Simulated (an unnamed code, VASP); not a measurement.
# BaFe2S3: VASP beside the unnamed code

Wanted: the spread between two codes on one cell, functional and k mesh. The cell comes out of the VASP series on this material, whose earlier steps may have relaxed, scaled or displaced it; both programs get it as it stands.

Program: the unnamed code. Level of theory: plane waves, with VASP 6.6.1 beside it; single point at r2SCAN with rVV10 and band structure at r2SCAN with rVV10. Results are calculated unless marked as measured.

In doubt: warnings of the run leave room for a lower electronic state, so energies may not be the lowest and differences between runs may mislead; on Fe and Co compounds r2SCAN can change the orbital order between nearby geometries, unless the shell is half filled, which bears on forces and vibrations.

## 1. Starting point

It takes space group Cmcm (No. 63, orthorhombic). The conventional cell has a = 8.782 Å, b = 11.314 Å, c = 5.312 Å, α = 90.00°, β = 90.00°, γ = 90.00°. Nearest to Ba lie 10 S at 3.32 to 3.88 Å. Fe has 4 S at 2.28 to 2.35 Å and 1 Fe at 2.49 Å nearest. S has 2 Fe at 2.28 Å and 4 Ba at 3.32 to 3.88 Å nearest. Nearest to S lie 4 Fe at 2.35 Å and 2 Ba at 3.37 Å. Farther neighbours and most contacts between anions are not listed.

## 2. The unnamed code: single point, r2SCAN with rVV10

The unnamed code runs on its default PAW (the set named soft_2) files.

A single point gives forces, pressure and levels at one fixed geometry, so differences don't come from the geometry; what else differs is listed under the comparison.

input.yaml reads:

```yaml
crystal:
  lattice:
    - [4.39112391, -5.65676014, 0.0]
    - [4.39112391, 5.65676014, 0.0]
    - [0.0, 0.0, 5.31188365]
  atoms:
    - { symbol: Ba, position: [0.31517261, 0.68482739, 0.25] }
    - { symbol: Ba, position: [0.68482739, 0.31517261, 0.75] }
    - { symbol: Fe, position: [0.8581545, 0.8581545, 0.0], spin: 3.0 }
    - { symbol: Fe, position: [0.1418455, 0.1418455, 0.5], spin: 3.0 }
    - { symbol: Fe, position: [0.1418455, 0.1418455, 0.0], spin: 3.0 }
    - { symbol: Fe, position: [0.8581545, 0.8581545, 0.5], spin: 3.0 }
    - { symbol: S, position: [0.82700459, 0.59258423, 0.25] }
    - { symbol: S, position: [0.17299541, 0.40741577, 0.75] }
    - { symbol: S, position: [0.59258423, 0.82700459, 0.75] }
    - { symbol: S, position: [0.40741577, 0.17299541, 0.25] }
    - { symbol: S, position: [0.86873081, 0.13126919, 0.25] }
    - { symbol: S, position: [0.13126919, 0.86873081, 0.75] }
hamiltonian:
  xc: r2scan
  pseudopotentials: { kind: paw }
  dispersion: rvv10
magnetization:
  spin_polarized: true
kpoints:
  mp_grid: { grid: [3, 3, 4] }
scf:
  occupations: { method: gaussian, width: 0.05 }
  n_extra_bands: 15
output:
  forces: true
  stress: true
  eigenvalues: true
```

The run is started by

```console
$ dft run input.yaml --threads 4 --pin off --max-ram 9216MiB --backend cpu --events-out ev --progress --plain --runs-dir out
```

Numbers of over 12 decimals in the logs are rounded to 6 here.

The program printed:

```text
Warning: the band count 75 (scf.n_extra_bands) hosts the net moment |M| = 12.0000 μB (N_el = 120) but caps the reachable moment at 2·n_bands − N_el = 30.0000 μB, below the 80 bands that the automatic rule leaves for it — a moment growing past the seed, or the majority channel's smearing tail, pins there with fewer empty majority states than that count leaves; raise or omit scf.n_extra_bands unless the cap is intended
scf.n_extra_bands = 15 over 60 filled bands (N_el = 120.0): the run solves 75 bands
Engine: dft, aarch64-unknown-linux-gnu
Pseudopotentials: kind: paw
Pseudopotential: Ba, paw, valence charge 10, recommended cutoff 500 eV (meta_gga), Ba.paw
Pseudopotential: Fe, paw, valence charge 16, recommended cutoff 500 eV (meta_gga), Fe.paw
Pseudopotential: S, paw, valence charge 6, recommended cutoff 500 eV (meta_gga), S.paw
Functional definition: r2SCAN+rVV10
  parameter k0 = 0.174
  parameter k1 = 0.065
  parameter a1 = 4.9479
  exchange = r2scan_x(k0 = k0, k1 = k1, a1 = a1)
  correlation = r2scan_c + rvv10(11.95, 0.0093)
Crystal: 12 atoms, lattice volume = 263.889 Å³
Basis set: ecut = 500 eV, 6687 PW (Γ), exchange–correlation on 240×240×180 points (64 copies of the dense FFT grid, shifted against one another)
Bands: 75, of which v1, the nominal top of the filled ones, is band 60 counted from 1 (59 counted from 0)
Symmetry: 8 space group operations
Space group: Cmcm (ITA 63), of the structure as read, at distance tolerance 6.4e-5 Å
Magnetic group: BNS 63.457 (UNI 555), of the structure as read, at distance tolerance 6.4e-5 Å
k-points: 12 of 36
Non-local potential: Ba, projectors of the file, l = 0: 3, l = 1: 2, l = 2: 2, l = 3: 2
Non-local potential: Fe, projectors of the file, l = 0: 3, l = 1: 2, l = 2: 3, l = 3: 1
Non-local potential: S, projectors of the file, l = 0: 2, l = 1: 2, l = 2: 2
PAW form: soft (Blöchl's): semilocal exchange-correlation on the pseudo side does not see the compensation charge
rVV10 density: all electrons in the spheres
PAW frozen core: Ba, regenerated for the run's functional (the file was generated under x = pbe(κ = 0.804, μ = 0.219515), c = pbe(β = 0.066725))
PAW frozen core: Fe, regenerated for the run's functional (the file was generated under x = pbe(κ = 0.804, μ = 0.219515), c = pbe(β = 0.066725))
PAW frozen core: S, regenerated for the run's functional (the file was generated under x = pbe(κ = 0.804, μ = 0.219515), c = pbe(β = 0.066725))
PAW one-centre angular grid: Ba, 302 points (default); XC on 160 Gauss nodes
PAW one-centre angular grid: Fe, 590 points (default); XC on 160 Gauss nodes
PAW one-centre angular grid: S, 302 points (default); XC on 160 Gauss nodes
Initial density: superposition of atomic densities (chi_scale 0.1, normalization cell, long waves kept (reshape's long-wave potential 0.05 eV rms))
Starting moments: Σ|m| = 12 μB on 4 of 12 sites
Initial wavefunctions: pseudopotential atomic-orbital guess
Functional: x = r2scan, c = r2scan + rvv10(b = 11.95, C = 0.0093); τ floored in thin density (d = 2e-4 eV/Å³)
SCF iter   1: F=—  HF=-35307.241300 eV  |F-HF|=—  |Δ(HF+E_count)|=         —  Δρ=4.05e-2 (↑2.83e-2 ↓4.05e-2)  dr2=4.36e0  dr2_τ=4.90e-2  dr2_m=2.37e0  M=14.497 μB ∫|m|=14.579 μB  β_m=1.00  ethr=3.10e-3  ⟨swp⟩=7.8  Hψ=7861  notcnv=0  defer=4
Mixer restart at iter 1: flushing history
preconditioner: auto → Resta (q_TF=auto, 2.392 Å⁻¹)  ε∞=6.9  [insulator: Δε(μ)=0.102 eV  Ē_g=8.648 eV  σ=0.050 eV  W_gap=0.51  n_scr=58 (ndim 8)  ℏωp=21.0 eV  f_vac=0.000  D(μ)=2.04/eV (n_scr^D=6)  ε∞_Penn≈6.9]
spin=Collinear: Resta preconditioning applied to the charge; magnetization (m = ρ↑ − ρ↓) channel mixes plain (no charge-response kernel on spin).
SCF iter   2: F=—  HF=-35307.803894 eV  |F-HF|=—  |Δ(HF+E_count)|=   5.63e-1  Δρ=1.29e-2 (↑1.12e-2 ↓1.29e-2)  dr2=2.06e0  dr2_τ=7.48e-3  dr2_m=3.79e-2  M=14.578 μB ∫|m|=14.807 μB  β_m=1.00  ethr=3.10e-3  ⟨swp⟩=2.5  Hψ=3963  notcnv=0  defer=110  κ⁻¹=1.0e0(r=1)
preconditioner: auto → Kerker (q_TF=auto, 2.392 Å⁻¹)  [metal: Δε(μ)=0.036 eV  Ē_g=8.761 eV  σ=0.050 eV  W_gap=0.37  n_scr=58 (ndim 8)  ℏωp=21.0 eV  f_vac=0.000  D(μ)=3.29/eV (n_scr^D=18)]
spin=Collinear: Kerker preconditioning applied to the charge; magnetization (m = ρ↑ − ρ↓) channel mixes plain (no charge-response kernel on spin).
SCF iter   3: F=—  HF=-35308.990945 eV  |F-HF|=—  |Δ(HF+E_count)|=    1.19e0  Δρ=8.32e-3 (↑8.32e-3 ↓8.01e-3)  dr2=1.02e0  dr2_τ=4.61e-3  dr2_m=2.06e-3  M=14.707 μB ∫|m|=15.030 μB  β_m=1.00  ethr=1.72e-3  ⟨swp⟩=2.6  Hψ=2132  notcnv=0  defer=110  κ⁻¹=5.7e-2(r=2)
SCF iter   4: F=—  HF=-35310.078313 eV  |F-HF|=—  |Δ(HF+E_count)|=    1.09e0  Δρ=3.53e-3 (↑3.53e-3 ↓3.35e-3)  dr2=2.12e-1  dr2_τ=1.03e-3  dr2_m=2.10e-3  M=14.997 μB ∫|m|=15.397 μB  β_m=1.00  ethr=8.49e-4  ⟨swp⟩=3.3  Hψ=3751  notcnv=0  defer=110  κ⁻¹=7.6e-3(r=3)
SCF iter   5: F=—  HF=-35309.990420 eV  |F-HF|=—  |Δ(HF+E_count)|=         —  Δρ=2.22e-3 (↑2.01e-3 ↓2.22e-3)  dr2=5.52e-2  dr2_τ=7.12e-4  dr2_m=1.25e-3  M=15.052 μB ∫|m|=15.439 μB  β_m=1.00  ethr=1.76e-4  ⟨swp⟩=3.1  Hψ=3952  notcnv=0  defer=109
Mixer restart at iter 5: flushing history
[...]
SCF iter  12: F=—  HF=-35310.071887 eV  |F-HF|=—  |Δ(HF+E_count)|=   3.09e-6  Δρ=4.13e-5 (↑2.95e-5 ↓4.13e-5)  dr2=1.99e-5  dr2_τ=1.62e-7  dr2_m=5.73e-7  M=15.053 μB ∫|m|=15.427 μB  β_m=1.00  ethr=1.03e-7  ⟨swp⟩=2.0  Hψ=3240  notcnv=0  defer=109  κ⁻¹=1.0e-4(r=7)
SCF iter  13: F=—  HF=-35310.071886 eV  |F-HF|=—  |Δ(HF+E_count)|=   9.22e-7  Δρ=2.60e-5 (↑2.24e-5 ↓2.60e-5)  dr2=7.45e-6  dr2_τ=5.04e-8  dr2_m=6.93e-8  M=15.053 μB ∫|m|=15.428 μB  β_m=1.00  ethr=1.66e-8  ⟨swp⟩=2.0  Hψ=2540  notcnv=0  defer=109  κ⁻¹=6.0e-5(r=8)
SCF iter  14: F=—  HF=-35310.071890 eV  |F-HF|=—  |Δ(HF+E_count)|=   3.33e-6  Δρ=1.50e-5 (↑1.50e-5 ↓1.28e-5)  dr2=2.49e-6  dr2_τ=1.88e-8  dr2_m=5.95e-8  M=15.053 μB ∫|m|=15.428 μB  β_m=1.00  ethr=6.21e-9  ⟨swp⟩=2.0  Hψ=2518  notcnv=0  defer=109  κ⁻¹=2.1e-5(r=8)
SCF iter  15: F=—  HF=-35310.071893 eV  |F-HF|=—  |Δ(HF+E_count)|=   3.65e-6  Δρ=8.46e-6 (↑7.60e-6 ↓8.46e-6)  dr2=1.19e-6  dr2_τ=3.50e-9  dr2_m=5.20e-9  M=15.053 μB ∫|m|=15.428 μB  β_m=1.00  ethr=2.08e-9  ⟨swp⟩=2.2  Hψ=3137  notcnv=0  defer=109  κ⁻¹=9.1e-6(r=8)
SCF iter  16: F=—  HF=-35310.071893 eV  |F-HF|=—  |Δ(HF+E_count)|=   4.50e-7  Δρ=4.27e-6 (↑3.86e-6 ↓4.27e-6)  dr2=2.83e-7  dr2_τ=1.40e-9  dr2_m=1.09e-8  M=15.053 μB ∫|m|=15.428 μB  β_m=1.00  ethr=9.92e-10  ⟨swp⟩=2.0  Hψ=2512  notcnv=0  defer=109  κ⁻¹=4.5e-5(r=8)
SCF iter  17: F=—  HF=-35310.071893 eV  |F-HF|=—  |Δ(HF+E_count)|=   6.47e-8  Δρ=3.92e-6 (↑3.80e-6 ↓3.92e-6)  dr2=1.36e-7  dr2_τ=1.00e-9  dr2_m=2.26e-9  M=15.053 μB ∫|m|=15.428 μB  β_m=1.00  ethr=2.36e-10  ⟨swp⟩=2.0  Hψ=2803  notcnv=0  defer=109  κ⁻¹=9.5e-6(r=8)
SCF iter  18: F=—  HF=-35310.071893 eV  |F-HF|=—  |Δ(HF+E_count)|=   1.60e-7  Δρ=2.50e-6 (↑2.31e-6 ↓2.50e-6)  dr2=5.94e-8  dr2_τ=3.41e-10  dr2_m=5.97e-10  M=15.053 μB ∫|m|=15.428 μB  β_m=1.00  ethr=1.13e-10  ⟨swp⟩=2.0  Hψ=2507  notcnv=0  defer=109  κ⁻¹=5.3e-5(r=8)
SCF iter  19: F=-35310.071893 eV  HF=-35310.071893 eV  |F-HF|=6.64e-9  |Δ(HF+E_count)|=   6.68e-8  Δρ=1.55e-6 (↑1.18e-6 ↓1.55e-6)  dr2=2.57e-8  dr2_τ=1.69e-10  dr2_m=5.04e-10  M=15.053 μB ∫|m|=15.428 μB  ethr=4.95e-11  ⟨swp⟩=10.2  Hψ=8439  notcnv=0
SCF 1 converged in 19 iterations: F = -35310.071893 eV  dr2 = 2.57e-8
  greatest PAW one-centre occupation: 1.006 electrons in one spin orbital (limit 2), on the Fe atom at site 5 (counted from 0), in its partial waves of l = 1
WARN: an SCF from antiferromagnetic starting moments (0.00, 0.00, 3.26, -3.26, -3.26, 3.26, 0.00, 0.00, 0.00, 0.00, 0.00, 0.00 Bohr magnetons, atom by atom) was not made, by what the run has read of turns of its moments that order reads lower: the deck asks for what bars it, or types moments that do (magnetization.spin_polarized, in the input reference, names some of the keys), or the run goes by scf.lower_state_search: light, the default, which as a rule tries one only behind a close that has lost an order of both signs, or on which an open d or half-filled 4f shell of a PAW file has lost a moment that was set nearer to Hund's than to what is left; [rest of the remark cut]
this state was not tested for a lower state beside it, because the mixer in use, unlike msr1, does not test its closes by its own steps (another_mixer; see scf.mixing.algorithm and scf.lower_state_search)
SCF converged after 19 iterations
Magnetization: 15.0527 μB (67.5263 up, 52.4737 down)
Absolute magnetization: 15.4277 μB (∫|ρ↑−ρ↓|, with the PAW one-centre terms)
Spin contamination: 0.2389 ħ² per cell (⟨S²⟩ above its minimum at these occupations)
Per-site moments (μB) at R_I (Å): [(0.027672, 1.370215), (0.027672, 1.370215), (3.184484, 0.942414), (3.184484, 0.942414), (3.184484, 0.942414), (3.184484, 0.942414), (0.175962, 0.942414), (0.175962, 0.942414), (0.175962, 0.942414), (0.175962, 0.942414), (0.159198, 0.969235), (0.159198, 0.969235)]
Free energy (F): -35310.071893 eV
Harris-Foulkes:  -35310.071893 eV  (|F-HF|=6.64e-9)
Internal energy: -35310.068865 eV  (E = F + TS)
E sigma→0 (E₀):  -35310.070379 eV
Entropy (-TS):   -0.003028 eV (-0.252 meV/atom)
Fermi energy:    8.489650 eV
--- Per-component energies (eV) ---
  E_band       = -1658.797411
  E_kinetic    = 2357.710829
  E_local      = -18249.224078  (includes V_loc(G=0)·N_el)
  E_nonlocal   = 1190.491976
  E_hartree    = 7937.778226
  E_xc         = -1302.431570
  E_vxc        = -1525.248852  (∫ρ·V_xc dr)
  E_paw        = -19683.271741  (= ΣΔE_a)
  E_vpaw       = -1396.502740  (= ΣTr[D̂ρ^β])
  E_aug_tail   = 0.000672  (compensation charges beyond the density's cutoff)
  E_vtau       = 88.424671  (kinetic-family band-sum trace: ∫τ·v_τ [+ j·A + Jᵃ·Aᵃ] dr)
  E_ewald      = -7559.447510
  E_core_change = -1.675668  (= ΣΔE_core)
  E_smearing   = -0.003028  (= −TS)
  E_closure    = 0.000000  (closes the sum)
  Σ components = -35310.071893   (vs F -35310.071893, Δ=0.00e0)
--- Forces (eV/Å), atoms counted from 1 ---
  atom   1  Ba     0.00000000     0.02081389     0.00000000
  atom   2  Ba    -0.00000000    -0.02081389     0.00000000
  atom   3  Fe     0.02024858     0.00000000     0.00000000
  atom   4  Fe    -0.02024858     0.00000000     0.00000000
  atom   5  Fe    -0.02024858    -0.00000000    -0.00000000
  atom   6  Fe     0.02024858    -0.00000000     0.00000000
  atom   7  S     -0.02747454    -0.02332233     0.00000000
  atom   8  S      0.02747454     0.02332233     0.00000000
  atom   9  S     -0.02747454     0.02332233     0.00000000
  atom  10  S      0.02747454    -0.02332233     0.00000000
  atom  11  S     -0.00000000     0.04853217     0.00000000
  atom  12  S      0.00000000    -0.04853217     0.00000000
  max |Σ_I F_I| component: 6.94e-18 eV/Å
--- Stress (GPa, compression-positive) ---
       -0.246412       0.000000      -0.000000
        0.000000      -0.163301       0.000000
       -0.000000       0.000000      -0.365152
  P = ⅓ Tr σ = -0.2583 GPa (-2.583 kbar)
--- Band table (eV; the first three rows and the last of 24) ---
  k-point 0 ↑: bands = [... 56 lower, 6.1580, 6.3214, 6.5375, 6.8929, 6.8931, 7.0422, 7.2487, 7.5391, ... 11 higher]
  k-point 1 ↑: bands = [... 56 lower, 6.2351, 6.6191, 6.6262, 7.2184, 7.3637, 7.4655, 7.5429, 7.5576, ... 11 higher]
  k-point 2 ↑: bands = [... 56 lower, 6.5380, 6.5380, 7.1343, 7.1343, 7.4811, 7.4811, 7.9863, 7.9863, ... 11 higher]
  k-point 11 ↓: bands = [... 56 lower, 9.7706, 9.7706, 10.2779, 10.2779, 10.5728, 10.5728, 10.6269, 10.6269, ... 11 higher]
```

Wall time 55 s (4 threads of Arm Neoverse V1, shared host); peak memory 1.9 GiB.

The column dr2 measures how far the density is from self-consistency, as an energy; F and HF (Harris–Foulkes) agree once it is small.

The run ends at a pressure of -0.26 GPa, with forces up to 0.049 eV/Å.

(Part 1 of 3 ends here.)

[Lines on the potential files, build, host, timing and source positions are cut from VASP's logs without a mark.]

[Logs are printed without paths, hosts, clocks, repeated set-up lines and the standing remarks that a program may print on its own settings, such as how far it seeks lower states.]

[Hosts, paths, dates, database ids (printed as entryN), source tags and the programs' standing remarks are cut or masked in the printed files.]
